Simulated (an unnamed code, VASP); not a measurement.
**SnS: VASP beside the unnamed code**

Aim: how closely do two programs agree when they are given the same cell, functional and k mesh? Of the first pair: The structure shown is the start of the unnamed-code relaxation below; VASP solves that cell, so the two are compared at the walk's first step.

Calculated with the unnamed code; plane waves, with VASP 6.6.1 beside it; PBEsol.

## Step 1: Starting point

Symmetry: P-1, No. 2, triclinic system. Conventional cell: a = 3.917 Å, b = 3.917 Å, c = 10.557 Å, α = 98.11°, β = 90.76°, γ = 90.00°. Nearest to Sn lie 5 S at 2.47 to 2.78 Å. Nearest to S lie 5 Sn at 2.47 to 2.78 Å. Farther neighbours and most contacts between anions are not listed.

## Step 2: unnamed code: relaxation, PBEsol

The unnamed code runs on its default PAW (the set named soft_2) files.

The two programs are compared at the cell with which this relaxation starts, whose forces are those of its first step.

Contents of input.yaml:

```yaml
crystal:
  lattice:
    - [3.9167722354, -0.0003034149, 0.0036114705]
    - [0.0003059624, 3.9168167254, 0.0032914825]
    - [0.1297344325, 1.4812743646, 10.4520180562]
  atoms:
    - { symbol: Sn, position: [0.2548593275, 0.2998248756, 0.3695582703] }
    - { symbol: Sn, position: [0.7451406725, 0.7001751244, 0.6304417297] }
    - { symbol: S, position: [0.2462346888, 0.209854318, 0.6054917379] }
    - { symbol: S, position: [0.7537653112, 0.790145682, 0.3945082621] }
kpoints:
  mp_grid: { grid: [8, 8, 4] }
hamiltonian:
  xc: pbesol
scf:
  occupations: { method: gaussian, width: 0.02 }
output:
  forces: true
  stress: true
  eigenvalues: true
relax:
  adjacent_minimum: "off"
  f_tol: 0.001
  max_steps: 60
  cell: { stress_tol: 0.02, fix: [volume] }
```

Launch:

```bash
$ dft run input.yaml --threads 4 --pin off --max-ram 8192MiB --backend cpu --events-out ev --progress --plain --runs-dir out
```

Numbers of over 12 decimals in the logs are rounded to 6 here.

What it wrote:

```text
Engine: dft, aarch64-unknown-linux-gnu
Pseudopotentials: kind: paw
Pseudopotential: Sn, paw, valence charge 14, recommended cutoff 420 eV (normal), Sn.paw
Pseudopotential: S, paw, valence charge 6, recommended cutoff 420 eV (normal), S.paw
Functional definition: PBEsol
  exchange = pbesol_x
  correlation = pbesol_c
Crystal: 4 atoms, lattice volume = 160.326 Å³
Basis set: ecut = 420 eV, 3163 PW (Γ), exchange–correlation on 54×54×144 points (8 copies of the dense FFT grid, shifted against one another)
Bands: 24, of which v1, the nominal top of the filled ones, is band 20 counted from 1 (19 counted from 0)
Symmetry: 2 space group operations
Space group: P-1 (ITA 2), of the structure as read, at distance tolerance 5.4e-5 Å
k-points: 132 of 256
Non-local potential: Sn, projectors of the file, l = 0: 2, l = 1: 2, l = 2: 2, l = 3: 2
Non-local potential: S, projectors of the file, l = 0: 2, l = 1: 2, l = 2: 2
PAW form: soft (Blöchl's): semilocal exchange-correlation on the pseudo side does not see the compensation charge
PAW frozen core: Sn, regenerated for the run's functional, and the local potential with it (the file was generated under x = pbe(κ = 0.804, μ = 0.219515), c = pbe(β = 0.066725))
PAW frozen core: S, regenerated for the run's functional, and the local potential with it (the file was generated under x = pbe(κ = 0.804, μ = 0.219515), c = pbe(β = 0.066725))
PAW one-centre angular grid: Sn, 590 points (default); XC on 64 Gauss nodes
PAW one-centre angular grid: S, 110 points (default); XC on 64 Gauss nodes
Initial density: superposition of atomic densities (neutral atoms: chi_scale 0, normalization atom), corrected by the library's trained network
Initial wavefunctions: pseudopotential atomic-orbital guess
Functional: x = pbesol(κ = 0.804, μ = 0.123457), c = pbesol(β = 0.046)
SCF iter   1: F=—  HF=-13670.708932 eV  |F-HF|=—  |Δ(HF+E_count)|=         —  Δρ=3.89e-3  dr2=3.79e-2  ethr=1.77e-3  ⟨swp⟩=7.9  Hψ=16877  notcnv=0
preconditioner: auto → Resta (q_TF=auto, 2.165 Å⁻¹)  ε∞=2.3  [insulator: Δε(μ)=0.925 eV  Ē_g=16.319 eV  σ=0.020 eV  W_gap=1.00  n_scr=26 (ndim 8)  ℏωp=18.5 eV  f_vac=0.400  D(μ)=0.00/eV (n_scr^D=0)  ε∞_Penn≈2.3]
SCF iter   2: F=—  HF=-13670.698884 eV  |F-HF|=—  |Δ(HF+E_count)|=   1.00e-2  Δρ=1.46e-3  dr2=6.07e-3  ethr=9.49e-5  ⟨swp⟩=2.3  Hψ=5715  notcnv=0
SCF iter   3: F=—  HF=-13670.698125 eV  |F-HF|=—  |Δ(HF+E_count)|=   7.59e-4  Δρ=5.42e-4  dr2=1.21e-3  ethr=1.52e-5  ⟨swp⟩=3.2  Hψ=6365  notcnv=0
SCF iter   4: F=—  HF=-13670.698215 eV  |F-HF|=—  |Δ(HF+E_count)|=   8.92e-5  Δρ=1.53e-4  dr2=1.57e-4  ethr=3.02e-6  ⟨swp⟩=2.7  Hψ=4745  notcnv=0
SCF iter   5: F=—  HF=-13670.698238 eV  |F-HF|=—  |Δ(HF+E_count)|=   2.37e-5  Δρ=6.47e-5  dr2=2.42e-5  ethr=3.92e-7  ⟨swp⟩=2.1  Hψ=4517  notcnv=0
SCF iter   6: F=—  HF=-13670.698154 eV  |F-HF|=—  |Δ(HF+E_count)|=   8.40e-5  Δρ=2.94e-5  dr2=2.99e-6  ethr=6.05e-8  ⟨swp⟩=2.0  Hψ=5637  notcnv=0
SCF iter   7: F=—  HF=-13670.698154 eV  |F-HF|=—  |Δ(HF+E_count)|=   7.21e-8  Δρ=7.12e-6  dr2=1.75e-7  ethr=7.47e-9  ⟨swp⟩=2.0  Hψ=5846  notcnv=0
SCF iter   8: F=-13670.698154 eV  HF=-13670.698154 eV  |F-HF|=9.70e-9  |Δ(HF+E_count)|=   5.38e-8  Δρ=1.51e-6  dr2=7.51e-9  ethr=2.50e-10  ⟨swp⟩=6.9  Hψ=15285  notcnv=0
SCF 1 converged in 8 iterations: F = -13670.698154 eV  dr2 = 7.51e-9
  greatest PAW one-centre occupation: 0.993 electrons in one spin orbital (limit 2), on the Sn atom at site 1 (counted from 0), in its partial waves of l = 2
relax step   1: F+E_penalty+E_count = -13670.69815416 eV  Δ(F+E_penalty+E_count) = +0.000e0 eV  max|allowed force component| = 9.828e-1 eV/Å  Δτ_max = 0.0000 Å  P = +4.171 GPa  Ω = 160.326 Å³  fix = [volume]  reactions: volume +4.171 GPa  (8 SCF iters, dr2 threshold 1.00e-7 eV, accepted)
[...]
relax step   7: F+E_penalty+E_count = -13670.91058485 eV  Δ(F+E_penalty+E_count) = -3.298e-4 eV  max|allowed force component| = 1.026e-3 eV/Å  Δτ_max = 0.0000 Å  P = -0.004 GPa  Ω = 160.326 Å³  fix = [volume]  reactions: volume -0.004 GPa  stress off target by 4.33e-3 GPa on what of the cell is left free  SCF on the basis re-selected at this cell (its energy is not comparable with the rows above)  (6 SCF iters)
[...]
relax step   8: F+E_penalty+E_count = -13670.91058505 eV  Δ(F+E_penalty+E_count) = -1.941e-7 eV  max|allowed force component| = 3.614e-4 eV/Å  Δτ_max = 0.0003 Å  P = -0.007 GPa  Ω = 160.326 Å³  fix = [volume]  reactions: volume -0.007 GPa  (4 SCF iters, dr2 threshold 6.58e-11 eV, accepted)
[...]
relax step   9: F+E_penalty+E_count = -13670.91058505 eV  Δ(F+E_penalty+E_count) = -3.638e-12 eV  max|allowed force component| = 3.597e-4 eV/Å  Δτ_max = 0.0000 Å  P = -0.007 GPa  Ω = 160.326 Å³  fix = [volume]  reactions: volume -0.007 GPa  stress off target by 6.46e-3 GPa on what of the cell is left free  SCF on the basis re-selected at this cell (its energy is not comparable with the rows above)  (7 SCF iters)
basis re-selected at this cell: Δ(F+E_penalty+E_count) = -3.638e-12 eV, ΔP = +0.000 GPa vs the last step (what re-selecting the basis moved, of the pressure what is left beyond the Pulay correction that the steps carried, after the strain that the cell walked since its last selection, with what the two solves' SCF thresholds leave and, on support functions, any second-order correction that the steps lacked; it is no  [...]
SCF converged after 7 iterations
Free energy (F): -13670.910585 eV
Harris-Foulkes:  -13670.910585 eV  (|F-HF|=5.46e-12)
Internal energy: -13670.910585 eV  (E = F + TS)
E sigma→0 (E₀):  -13670.910585 eV
Fermi energy:    3.726485 eV
--- Per-component energies (eV) ---
  E_band       = -400.796076
  E_kinetic    = 584.256128
  E_local      = -5537.890374  (includes V_loc(G=0)·N_el)
  E_nonlocal   = -4.449206
  E_hartree    = 2817.483614
  E_xc         = -951.704244
  E_vxc        = -368.981950  (∫ρ·V_xc dr)
  E_paw        = -9292.051417  (= ΣΔE_a)
  E_vpaw       = -708.697814  (= ΣTr[D̂ρ^β])
  E_aug_tail   = 0.000002  (compensation charges beyond the density's cutoff)
  E_ewald      = -1287.248666
  E_core_change = 0.693578  (= ΣΔE_core)
  E_smearing   = -0.000000  (= −TS)
  E_closure    = 0.000000  (closes the sum)
  Σ components = -13670.910585   (vs F -13670.910585, Δ=0.00e0)
--- Forces (eV/Å), atoms counted from 1 ---
  atom   1  Sn    -0.00007238    -0.00006804     0.00026117
  atom   2  Sn     0.00007238     0.00006804    -0.00026117
  atom   3  S     -0.00005963    -0.00006187    -0.00035971
  atom   4  S      0.00005963     0.00006187     0.00035971
  max |Σ_I F_I| component: 0.00e0 eV/Å
--- Stress (GPa, compression-positive) ---
       -0.003492      -0.000008       0.000152
       -0.000008      -0.003497       0.000209
        0.000152       0.000209      -0.013176
  P = ⅓ Tr σ = -0.0067 GPa (-0.067 kbar)
--- Band table (eV; the first three rows and the last of 132) ---
  k-point 0: bands = [... 16 lower, -0.3580, 1.0657, 1.0659, 2.8683, 4.6876, 6.5420, 6.7636, 7.9064]
  k-point 1: bands = [... 16 lower, -0.3580, 1.0658, 1.0658, 2.8674, 4.4832, 6.7637, 7.0579, 7.9087]
  k-point 2: bands = [... 16 lower, -0.3580, 1.0657, 1.0658, 2.8664, 4.3247, 6.7638, 7.7992, 7.9055]
  k-point 131: bands = [... 16 lower, -0.5298, -0.5297, 1.2228, 1.2236, 6.9743, 6.9884, 7.6319, 7.6442]
--- Relaxed structure (7 steps of the walk, 7 accepted, 2 SCFs on fresh bases) ---
  F+E_penalty+E_count = -13670.91058505 eV   max|allowed force component| = 3.597e-4 eV/Å   (the final SCF, on the basis selected at the relaxed cell)
  cell:  # Å, volume = 160.3264 Å³
    - [4.056740, -0.000317297, 0.00401459]
    - [0.00031372, 4.056760, 0.00380505]
    - [0.136098, 1.536164, 9.743584]
  atoms:
    - { symbol: Sn, position: [0.255230, 0.305239, 0.355029] }
    - { symbol: Sn, position: [0.744770, 0.694761, 0.644971] }
    - { symbol: S, position: [0.245794, 0.205359, 0.617192] }
    - { symbol: S, position: [0.754206, 0.794641, 0.382808] }
```

Elapsed: 81 s, on 4 threads of Arm Neoverse V1, shared host; peak memory 0.76 GiB.

In the SCF lines HF is the Harris–Foulkes energy and dr2 the Hartree energy of the density residual, in eV; the loop may stop once dr2 is under the threshold and the program's other checks hold. Hψ counts applications of the Hamiltonian.

## Step 3: VASP: single point, PBEsol, start cell, pair 1

The same cell, functional, mesh and smearing now go to VASP, with its own data sets.

Lines of VASP's logs that name or quote its potential files are left out.

Contents of INCAR:

```
SYSTEM = SnS
PREC = Accurate
ENCUT = 400
EDIFF = 1E-06
NELM = 120
ISMEAR = 0
SIGMA = 0.02
LREAL = .FALSE.
ALGO = Normal
GGA = PS
NBANDS = 26
LORBIT = 11
LWAVE = .FALSE.
LCHARG = .FALSE.
ISIF = 2
LASPH = .TRUE.
GGA_COMPAT = .FALSE.
EFERMI = MIDGAP
KPAR = 2
```

Contents of POSCAR:

```
SnS
1.0
    3.9167720000     -0.0003030000      0.0036110000
    0.0003060000      3.9168170000      0.0032910000
    0.1297340000      1.4812740000     10.4520180000
Sn S
2 2
Direct
    0.2548592268      0.2998248821      0.3695582499
    0.7451407732      0.7001751178      0.6304417501
    0.2462347610      0.2098544344      0.6054917544
    0.7537652390      0.7901455656      0.3945082456
```

Contents of KPOINTS:

```
Automatic mesh
0
Gamma
8 8 4
0 0 0
```

PAW data sets: Sn_d and S (PBE family, release 64).

Launch:

```bash
$ mpirun -np 2 vasp_std
```

What it wrote:

```text
[banner, memory and clock lines left out]
running    2 mpi-ranks, on    1 nodes
 distrk:  each k-point on    1 cores,    2 groups
 distr:  one band on    1 cores,    1 groups

 POSCAR found type information on POSCAR SnS
 POSCAR found :  2 types and       4 ions
|                                                                             |
|               ----> ADVICE to this user running VASP <----                  |
|                                                                             |
|     You enforced a specific xc type in the INCAR file but a different       |
|     [... a line on the potential file left out ...]
|     I HOPE YOU KNOW WHAT YOU ARE DOING!                                     |
|                                                                             |

 LDA part: xc-table for (Slater+PW92), standard interpolation
 POSCAR, INCAR and KPOINTS ok, starting setup
 FFT: planning ... GRIDC
 FFT: planning ... GRID_SOFT
 FFT: planning ... GRID
 WAVECAR not read
 entering main loop
       N       E                     dE             d eps       ncg     rms          rms(c)
DAV:   1     0.329252704215E+03    0.32925E+03   -0.17327E+04  7242   0.145E+03
DAV:   2     0.255351377659E+02   -0.30372E+03   -0.29785E+03  7608   0.369E+02
DAV:   3    -0.172455864193E+02   -0.42781E+02   -0.41985E+02  8538   0.149E+02
DAV:   4    -0.191672835586E+02   -0.19217E+01   -0.19161E+01  8286   0.338E+01
DAV:   5    -0.192300379028E+02   -0.62754E-01   -0.62709E-01  9594   0.605E+00    0.101E+01
DAV:   6    -0.186414158583E+02    0.58862E+00   -0.14442E+00  9302   0.748E+00    0.651E+00
DAV:   7    -0.186100118592E+02    0.31404E-01   -0.55291E-01  8790   0.355E+00    0.145E+00
DAV:   8    -0.185932757133E+02    0.16736E-01   -0.10438E-01  8816   0.207E+00    0.436E-01
DAV:   9    -0.185897511803E+02    0.35245E-02   -0.16095E-02  8546   0.691E-01    0.226E-01
DAV:  10    -0.185907354686E+02   -0.98429E-03   -0.10842E-03  8506   0.217E-01    0.800E-02
DAV:  11    -0.185929914761E+02   -0.22560E-02   -0.47728E-03  7214   0.240E-01    0.879E-02
DAV:  12    -0.185935283938E+02   -0.53692E-03   -0.36757E-04  8534   0.118E-01    0.485E-02
DAV:  13    -0.185940296416E+02   -0.50125E-03   -0.22795E-04  8356   0.782E-02    0.277E-02
DAV:  14    -0.185940162841E+02    0.13358E-04   -0.26229E-05  8786   0.342E-02    0.130E-02
DAV:  15    -0.185940139127E+02    0.23713E-05   -0.73772E-06  6660   0.124E-02    0.400E-03
DAV:  16    -0.185940139525E+02   -0.39745E-07   -0.10356E-06  6054   0.680E-03
   1 F= -.18594014E+02 E0= -.18594014E+02  d E =0.000000E+00
```

Parts of OUTCAR (step 3):

```text
ion  position               nearest neighbor table
   1  0.255  0.300  0.370-   3 2.47   4 2.78   4 2.78   4 2.78   4 2.78
   2  0.745  0.700  0.630-   4 2.47   3 2.78   3 2.78   3 2.78   3 2.78
   3  0.246  0.210  0.605-   1 2.47   2 2.78   2 2.78   2 2.78   2 2.78
   4  0.754  0.790  0.395-   2 2.47   1 2.78   1 2.78   1 2.78   1 2.78

  LATTYP: Found a triclinic cell.
 ALAT       =     5.5391903387
 B/A-ratio  =     0.7071022003
 C/A-ratio  =     2.5285205162
 COS(alpha) =     0.0099434457
 COS(beta)  =     0.4777511726
 COS(gamma) =     0.7071032890

 Subroutine GETGRP returns: Found  2 space group operations
 (whereof  2 operations were pure point group operations)

The static configuration has the point symmetry S_2 .

 Found    132 irreducible k-points:

   k-points           NKPTS =    132   k-points in BZ     NKDIM =    132   number of bands    NBANDS=     26

   dimension x,y,z NGX =    28 NGY =   28 NGZ =   70
   dimension x,y,z NGXF=    56 NGYF=   56 NGZF=  140

   ENCUT  =  400.0 eV  29.40 Ry    5.42 a.u.   6.39  6.39 17.22*2*pi/ulx,y,z

   NELECT =      40.0000    total number of electrons

 k-points in reciprocal lattice and weights: Automatic mesh
   0.00000000  0.00000000  0.00000000       0.004
   0.12500000  0.00000000  0.00000000       0.008
   0.25000000  0.00000000  0.00000000       0.008
   0.37500000  0.00000000  0.00000000       0.008
   0.50000000  0.00000000  0.00000000       0.004
   0.00000000  0.12500000  0.00000000       0.008
   0.12500000  0.12500000 -0.00000000       0.008
   0.25000000  0.12500000  0.00000000       0.008
   0.37500000  0.12500000  0.00000000       0.008
[...]
0.37500000  0.50000000  0.50000000       0.008
   0.50000000  0.50000000  0.50000000       0.004

 average (electrostatic) potential at core
       1-104.4191       2-104.4191       3 -89.4841       4 -89.4841

 E-fermi :   2.6263

 k-point     1 :       0.0000    0.0000    0.0000
  band No.  band energies     occupation
    ...
     16      -2.0418      2.00000
     17      -1.7266      2.00000
     18      -0.4236      2.00000
     19      -0.4234      2.00000
     20       1.8343      2.00000
     21       3.2938      0.00000
     22       5.2258      0.00000
     23       5.3534      0.00000
     24       7.1458      0.00000
     25       7.1475      0.00000
    ...

 k-point     2 :       0.1250    0.0000    0.0000
  band No.  band energies     occupation
    ...
     16      -1.9026      2.00000
     17      -1.7240      2.00000
     18      -0.3278      2.00000
     19       0.3464      2.00000
     20       1.7212      2.00000
     21       3.4281      0.00000
     22       5.4030      0.00000
     23       5.5803      0.00000
     24       6.0509      0.00000
     25       6.3516      0.00000
    ...

 k-point     3 :       0.2500    0.0000    0.0000
  band No.  band energies     occupation
    ...
     16      -1.5029      2.00000
     17      -1.1497      2.00000
     18      -0.1050      2.00000
     19       1.3802      2.00000
     20       1.4073      2.00000
     21       3.8480      0.00000
     22       4.3352      0.00000
     23       5.0901      0.00000
     24       5.9167      0.00000
     25       6.0467      0.00000
    ...

  Total        4.3217600      4.3225234      3.9074818     -0.0003786      0.0013497      0.0013347
  in kB       43.1883075     43.1959363     39.0483338     -0.0037839      0.0134882      0.0133378
  external PRESSURE =      41.8108592 kB  Pullay stress =       0.0000000 kB

  energy-cutoff  :      400.00
  volume of cell :      160.33
      direct lattice vectors                 reciprocal lattice vectors
     3.916772000 -0.000303000  0.003611000     0.255315201 -0.000017286 -0.003166609
     0.000306000  3.916817000  0.003291000     0.000053116  0.255339751 -0.036187751
     0.129734000  1.481274000 10.452018000    -0.000088224 -0.000080392  0.095687792

 POSITION                                       TOTAL-FORCE (eV/Angst)
 -----------------------------------------------------------------------------------
      1.04626      1.72170      3.86454        -0.000320     -0.001413     -0.980240
      3.00055      3.67609      6.59438         0.000320      0.001413      0.980240
      1.04306      1.71879      6.33019        -0.001965     -0.001899      0.581157
      3.00375      3.67900      4.12873         0.001965      0.001899     -0.581157
 -----------------------------------------------------------------------------------
    total drift:                                0.000000      0.000000      0.000000

  FREE ENERGIE OF THE ION-ELECTRON SYSTEM (eV)
  ---------------------------------------------------
  free  energy   TOTEN  =       -18.5940139525 eV

  energy  without entropy=      -18.5940139525  energy(sigma->0) =      -18.59401395

 total charge
# of ion       s       p       d       tot
------------------------------------------
    1        1.357   0.801  10.033  12.190
    2        1.357   0.801  10.033  12.190
    3        1.349   2.365   0.000   3.714
    4        1.349   2.365   0.000   3.714
--------------------------------------------------
tot          5.412   6.330  20.066  31.808

[... 3 further parts left out ...]
```

The run ends at a pressure of 4.18 GPa, with forces up to 0.98 eV/Å.

## Step 4: Side by side

Known differences besides the potentials themselves: the cutoff is 420 eV in the unnamed code and 400 eV in VASP; the unnamed code makes its cores anew for this functional, VASP keeps those of its PBE data sets. Total energies have different zeros and are not compared.

Forces (eV/Å; atoms numbered as in POSCAR):

| atom | unnamed code x, y, z | VASP x, y, z |
| --- | --- | --- |
| Sn1 | -0.001, -0.001, -0.983 | 0.000, -0.001, -0.980 |
| Sn2 | 0.001, 0.001, 0.983 | 0.000, 0.001, 0.980 |
| S3 | -0.002, -0.002, 0.577 | -0.002, -0.002, 0.581 |
| S4 | 0.002, 0.002, -0.577 | 0.002, 0.002, -0.581 |

The forces differ by 2.2 meV/Å r.m.s., which is 0.5 % of the r.m.s. force of 0.465 eV/Å (both taken over all components).

## Step 5: unnamed code: relaxation, PBEsol

This run makes the geometry at which the two programs are then compared.

The structure compared here is the end of the unnamed-code relaxation.

This is the run of step 2 again, met here at its other cell.

(Part 1 of 2 ends here.)

[Lines on the potential files, build, host, timing and source positions are cut from VASP's logs without a mark.]

[Logs are printed without paths, hosts, clocks, repeated set-up lines and the standing remarks that a program may print on its own settings, such as how far it seeks lower states.]

[Hosts, paths, dates, database ids (printed as entryN), source tags and the programs' standing remarks are cut or masked in the printed files.]

[VASP runs that did not converge can be left out without a line of their own.]
